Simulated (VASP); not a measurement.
# Ta3Rh11 in VASP: single point with PBEsol

Aim: the single point of Ta3Rh11 with PBEsol.

Everything below comes from runs of VASP 6.6.1. Logs are shortened: lines on timing, memory, paths and dates and some standing lists are left out, and cuts for length are marked.

### 1 The cell of the first run

The cell holds a slab with vacuum, 14 atoms: a = 3.846 Å, b = 3.846 Å, c = 26.538 Å, α = 90.00°, β = 90.00°, γ = 90.00°.

### 2 Single point, PBEsol

INCAR

```
ALGO = Normal
DIPOL = 0.5 0.5 0.500
EDIFF = 1E-6
ENCUT = 520
GGA = PS
IDIPOL = 3
ISIF = 2
ISMEAR = 0
LASPH = T
LCHARG = F
LDIPOL = T
LREAL = F
LWAVE = F
NBANDS = 112
NELM = 60
PREC = Accurate
SIGMA = 0.1
```

KPOINTS

```
k-points
0
Gamma
  9 9 1
```

POSCAR

```
Ta3Rh11
1.0
    3.8459192282      0.0000000000      0.0000000000
    0.0000000000      3.8459192282      0.0000000000
    0.0000000000      0.0000000000     26.5377576845
Rh Ta
11 3
Direct
    0.0000000000      0.5000000000      0.2826161912
    0.5000000000      0.0000000000      0.2826161912
    0.5000000000      0.5000000000      0.3550774608
    0.0000000000      0.5000000000      0.4275387304
    0.5000000000      0.0000000000      0.4275387304
    0.5000000000      0.5000000000      0.5000000000
    0.0000000000      0.5000000000      0.5724612696
    0.5000000000      0.0000000000      0.5724612696
    0.5000000000      0.5000000000      0.6449225392
    0.0000000000      0.5000000000      0.7173838088
    0.5000000000      0.0000000000      0.7173838088
    0.0000000000      0.0000000000      0.3550774608
    0.0000000000      0.0000000000      0.5000000000
    0.0000000000      0.0000000000      0.6449225392
```

Potentials or basis: VASP PAW PBE potentials, release 64 (Rh_pv, Ta_pv).

The run is started by

```console
$ cat potpaw_PBE.64/Rh_pv/POTCAR potpaw_PBE.64/Ta_pv/POTCAR > POTCAR
$ mpirun -np 1 vasp_std > vasp.out
```

OUTCAR:

```text
EDIFF = 1E-6
   ENCUT = 520
   GGA = PS
   ISIF = 2
   ISMEAR = 0
   LASPH = T
   LREAL = F
   NELM = 60
   PREC = Accurate

 ion  position               nearest neighbor table
   1  0.000  0.500  0.283-   2 2.72   2 2.72   2 2.72   2 2.72  12 2.72  12 2.72   3 2.72   3 2.72

   2  0.500  0.000  0.283-   1 2.72   1 2.72   1 2.72   1 2.72   3 2.72  12 2.72  12 2.72   3 2.72

   3  0.500  0.500  0.355-  12 2.72  12 2.72  12 2.72  12 2.72   2 2.72   1 2.72   1 2.72   2 2.72
                             5 2.72   4 2.72   5 2.72   4 2.72
   4  0.000  0.500  0.428-   5 2.72   5 2.72   5 2.72   5 2.72  13 2.72  13 2.72   6 2.72   6 2.72
                             3 2.72  12 2.72  12 2.72   3 2.72
   5  0.500  0.000  0.428-   4 2.72   4 2.72   4 2.72   4 2.72   6 2.72  13 2.72  13 2.72   6 2.72
                             3 2.72  12 2.72  12 2.72   3 2.72
   6  0.500  0.500  0.500-  13 2.72  13 2.72  13 2.72  13 2.72   4 2.72   5 2.72   8 2.72   5 2.72
                             4 2.72   7 2.72   7 2.72   8 2.72
   7  0.000  0.500  0.572-   8 2.72   8 2.72   8 2.72   8 2.72  13 2.72   6 2.72  13 2.72   6 2.72
                             9 2.72  14 2.72   9 2.72  14 2.72
   8  0.500  0.000  0.572-   7 2.72   7 2.72   7 2.72   7 2.72   6 2.72  13 2.72  13 2.72   6 2.72
                             9 2.72  14 2.72  14 2.72   9 2.72
   9  0.500  0.500  0.645-  14 2.72  14 2.72  14 2.72  14 2.72  11 2.72  10 2.72  10 2.72  11 2.72
[... 5 lines left out ...]
  12  0.000  0.000  0.355-   3 2.72   3 2.72   3 2.72   3 2.72   2 2.72   2 2.72   1 2.72   1 2.72
                             4 2.72   5 2.72   5 2.72   4 2.72
  13  0.000  0.000  0.500-   6 2.72   6 2.72   6 2.72   6 2.72   8 2.72   4 2.72   5 2.72   7 2.72
                             5 2.72   4 2.72   8 2.72   7 2.72
  14  0.000  0.000  0.645-   9 2.72   9 2.72   9 2.72   9 2.72  10 2.72  11 2.72  11 2.72  10 2.72
                             8 2.72   7 2.72   8 2.72   7 2.72

  LATTYP: Found a simple tetragonal cell.
 ALAT       =     3.8459192282
 C/A-ratio  =     6.9002379171

  Lattice vectors:

 A1 = (   3.8459192282,   0.0000000000,   0.0000000000)
 A2 = (   0.0000000000,   3.8459192282,   0.0000000000)
 A3 = (   0.0000000000,   0.0000000000,  26.5377576845)

Analysis of symmetry for initial positions (statically):
=====================================================================
 Subroutine PRICEL returns:
 Original cell was already a primitive cell.

 Routine SETGRP: Setting up the symmetry group for a
 simple tetragonal supercell.

 Subroutine GETGRP returns: Found 16 space group operations
 (whereof 16 operations were pure point group operations)
 out of a pool of 16 trial point group operations.

The static configuration has the point symmetry D_4h.

Analysis of symmetry for dynamics (positions and initial velocities):
=====================================================================
 Subroutine PRICEL returns:
 Original cell was already a primitive cell.

 Routine SETGRP: Setting up the symmetry group for a
 simple tetragonal supercell.

 Subroutine GETGRP returns: Found 16 space group operations
 (whereof 16 operations were pure point group operations)
 out of a pool of 16 trial point group operations.

The dynamic configuration has the point symmetry D_4h.

 Subroutine INISYM returns: Found 16 space group operations
 (whereof 16 operations are pure point group operations),
 and found     1 'primitive' translations

----------------------------------------------------------------------------------------

                                     Primitive cell

  volume of cell :     392.5225

  direct lattice vectors                    reciprocal lattice vectors
     3.845919228  0.000000000  0.000000000     0.260015861  0.000000000  0.000000000
     0.000000000  3.845919228  0.000000000     0.000000000  0.260015861  0.000000000
     0.000000000  0.000000000 26.537757685     0.000000000  0.000000000  0.037682159

  length of vectors
     3.845919228  3.845919228 26.537757685     0.260015861  0.260015861  0.037682159

  position of ions in fractional coordinates (direct lattice)
     0.000000000  0.500000000  0.282616191
     0.500000000  0.000000000  0.282616191
     0.500000000  0.500000000  0.355077461
     0.000000000  0.500000000  0.427538730
     0.500000000  0.000000000  0.427538730
     0.500000000  0.500000000  0.500000000
     0.000000000  0.500000000  0.572461270
[... 57 lines left out ...]
  0.444444  0.000000  0.000000      4.000000
  0.111111  0.111111  0.000000      4.000000
  0.222222  0.111111  0.000000      8.000000
  0.333333  0.111111  0.000000      8.000000
  0.444444  0.111111  0.000000      8.000000
  0.222222  0.222222  0.000000      4.000000
  0.333333  0.222222  0.000000      8.000000
  0.444444  0.222222  0.000000      8.000000
  0.333333  0.333333  0.000000      4.000000
  0.444444  0.333333  0.000000      8.000000
  0.444444  0.444444  0.000000      4.000000
   k-points           NKPTS =     15   k-points in BZ     NKDIM =     15   number of bands    NBANDS=    112
   number of dos      NEDOS =    301   number of ions     NIONS =     14
   total plane-waves  NPLWV = 180000
   dimension x,y,z NGX =    30 NGY =   30 NGZ =  200
   dimension x,y,z NGXF=    60 NGYF=   60 NGZF=  400
   ions per type =              11   3
   NGX,Y,Z   is equivalent  to a cutoff of  12.97, 12.97, 12.53 a.u.
   NGXF,Y,Z  is equivalent  to a cutoff of  25.94, 25.94, 25.06 a.u.
 SYSTEM =  unknown system
   PREC   = accura    normal or accurate (medium, high low for compatibility)
   ISTART =      0    job   : 0-new  1-cont  2-samecut
   ICHARG =      2    charge: 1-file 2-atom 10-const
   ISPIN  =      1    spin polarized calculation?
   LNONCOLLINEAR =      F non collinear calculations
   LSORBIT =      F    spin-orbit coupling
   LASPH  =      T    aspherical Exc in radial PAW
   ENCUT  =  520.0 eV  38.22 Ry    6.18 a.u.   7.15  7.15 49.34*2*pi/ulx,y,z
   NELM   =     60;   NELMIN=  2; NELMDL= -5     # of ELM steps
   EDIFF  = 0.1E-05   stopping-criterion for ELM
   LREAL  =      F    real-space projection
   EDIFFG = 0.1E-04   stopping-criterion for IOM
   NSW    =      0    number of steps for IOM
   IBRION =     -1    ionic relax: 0-MD 1-quasi-New 2-CG
   NFREE  =      0    steps in history (QN), initial steepest desc. (CG)
   ISIF   =      2    stress and relaxation
   ISYM   =      2    0-nonsym 1-usesym 2-fastsym
   POTIM  = 0.5000    time-step for ionic-motion
   TEBEG  =    0.0;   TEEND  =   0.0 temperature during run
   PSTRESS=    0.0 pullay stress
   NELECT =     198.0000    total number of electrons
   NUPDOWN=      -1.0000    fix difference up-down
   EMIN   =  10.00;   EMAX   =-10.00  energy-range for DOS
   EFERMI =   0.00;   METHOD = LEGACY
   ISMEAR =     0;   SIGMA  =   0.10  broadening in eV -4-tet -1-fermi 0-gaus
   EFERMI_NEDOS =   21; number of points for ismear=-14 and -15
   IALGO  =     38    algorithm
   IMIX   =      4    mixing-type and parameters
     AMIX     =   0.40;   BMIX     =  1.00
     AMIX_MAG =   1.60;   BMIX_MAG =  1.00
  volume/ion in A,a.u.               =      28.04       189.21
  Fermi-wavevector in a.u.,A,eV,Ry     =   1.303192  2.462676 23.106899  1.698309
  Thomas-Fermi vector in A             =   2.434210
   LORBIT       =      0    0 simple, 1 ext, 2 COOP (PROOUT), +10 PAW based schemes
   GGA     = PS    functional components
   LHFCALC =     F    Hartree Fock is set to
   AEXX    =    0.0000 exact exchange contribution
   IVDW    =     0    specifies the selected vdW correction
   LEPSILON=     F    determine dielectric tensor
   LRPA    =     F    only Hartree local field effects (RPA)
 non-spin polarized calculation
 Gauss-broadening in eV      SIGMA  =   0.10
  energy-cutoff  :      520.00
  volume of cell :      392.52
 maximum number of plane-waves:     10624
 NGX is ok and might be reduce to    30
   NGX = 15   NGY = 15   NGZ = 99

 dipolmoment           0.000000      0.000000     -0.000000 electrons x Angstroem

 number of electron     198.0000045 magnetization

 dipolmoment           0.000000      0.000000      0.000000 electrons x Angstroem

 Free energy of the ion-electron system (eV)
  ---------------------------------------------------
  ext. energy  EPLUGINS =         0.00000000
  ---------------------------------------------------
  free energy    TOTEN  =      -129.68391723 eV

  energy without entropy =     -129.63146399  energy(sigma->0) =     -129.65769061

 E-fermi :   3.0976     XC(G=0):  -7.8347

 val. band max:        3.0749398431   @ k =   0.2222   0.0000   0.0000
 cond. band min:       3.1067482946   @ k =   0.4444   0.0000   0.0000
 fundamental gap:      0.0318084515
 Fermi energy:         3.0976384832

 k-point     1 :       0.0000    0.0000    0.0000
  band No.  band energies     occupation
      1     -43.6497      2.00000
      2     -43.6497      2.00000
      3     -43.6481      2.00000
      4     -43.6161      2.00000
      5     -43.6161      2.00000
      6     -43.6013      2.00000
[... 1699 lines left out ...]
    110       5.1079      0.00000
    111       5.4971      0.00000
 [bands above 111 left out]

------------------------ aborting loop because EDIFF is reached ----------------------------------------

 vacuum level on the upper side and lower side of the slab       (xc-potential included)        -0.160        -0.160

  FORCE on cell =-STRESS in cart. coord.  units (eV):
  Direction    XX          YY          ZZ          XY          YZ          ZX
  --------------------------------------------------------------------------------------
  -------------------------------------------------------------------------------------
  Total       -7.3959238     -7.3959238     -7.2043155      0.0000000     -0.0000000     -0.0000000
  in kB      -30.1882867    -30.1882867    -29.4061905      0.0000000     -0.0000000     -0.0000000
  external PRESSURE =     -29.9275880 kB  Pullay stress =       0.0000000 kB

 VOLUME and BASIS-vectors are now :
 -----------------------------------------------------------------------------
  energy-cutoff  :      520.00
  volume of cell :      392.52
      direct lattice vectors                 reciprocal lattice vectors
     3.845919228  0.000000000  0.000000000     0.260015861  0.000000000  0.000000000
     0.000000000  3.845919228  0.000000000     0.000000000  0.260015861  0.000000000
     0.000000000  0.000000000 26.537757685     0.000000000  0.000000000  0.037682159

 POSITION                                       TOTAL-FORCE (eV/Angst)
 -----------------------------------------------------------------------------------
      0.00000      1.92296      7.50000        -0.000000      0.000000      0.932035
      1.92296      0.00000      7.50000         0.000000     -0.000000      0.932035
      1.92296      1.92296      9.42296        -0.000000     -0.000000     -0.599251
      0.00000      1.92296     11.34592        -0.000000     -0.000000     -0.009085
      1.92296      0.00000     11.34592         0.000000      0.000000     -0.009085
      1.92296      1.92296     13.26888        -0.000000     -0.000000      0.000000
      0.00000      1.92296     15.19184        -0.000000     -0.000000      0.009085
      1.92296      0.00000     15.19184        -0.000000     -0.000000      0.009085
      1.92296      1.92296     17.11480        -0.000000      0.000000      0.599251
      0.00000      1.92296     19.03776         0.000000      0.000000     -0.932035
      1.92296      0.00000     19.03776        -0.000000     -0.000000     -0.932035
      0.00000      0.00000      9.42296        -0.000000     -0.000000     -1.266222
      0.00000      0.00000     13.26888        -0.000000     -0.000000      0.000000
      0.00000      0.00000     17.11480         0.000000     -0.000000      1.266222
 -----------------------------------------------------------------------------------
    total drift:                                0.000000      0.000000      0.000000

  FREE ENERGIE OF THE ION-ELECTRON SYSTEM (eV)
  ---------------------------------------------------
  free  energy   TOTEN  =      -129.6839172321 eV

  energy  without entropy=     -129.6314639919  energy(sigma->0) =     -129.65769061

 vacuum level on the upper side and lower side of the slab         7.647         7.647
```

It took 31 min on 1 thread of Intel Xeon Platinum 8259CL at 2.50GHz (Skylake/Cascade Lake), shared host; peak memory 0.71 GiB.

What came out:

```
Free energy            : -129.6839 eV
Largest force          : 1.266 eV/Å
Band gap on the k mesh : zero (bands 99 and 100 overlap by 1.25 eV)
```

Forces in eV/Å, atoms in the order of the input:
```
Rh   0.000  0.000  0.932
Rh   0.000  0.000  0.932
Rh   0.000  0.000 -0.599
Rh   0.000  0.000 -0.009
Rh   0.000  0.000 -0.009
Rh   0.000  0.000  0.000
Rh   0.000  0.000  0.009
Rh   0.000  0.000  0.009
Rh   0.000  0.000  0.599
Rh   0.000  0.000 -0.932
Rh   0.000  0.000 -0.932
Ta   0.000  0.000 -1.266
Ta   0.000  0.000  0.000
Ta   0.000  0.000  1.266
```

Caveat: the PAW data sets were made with another functional, which shifts forces and pressure a little; spin-orbit coupling is left out, which moves the levels of the heavy elements.
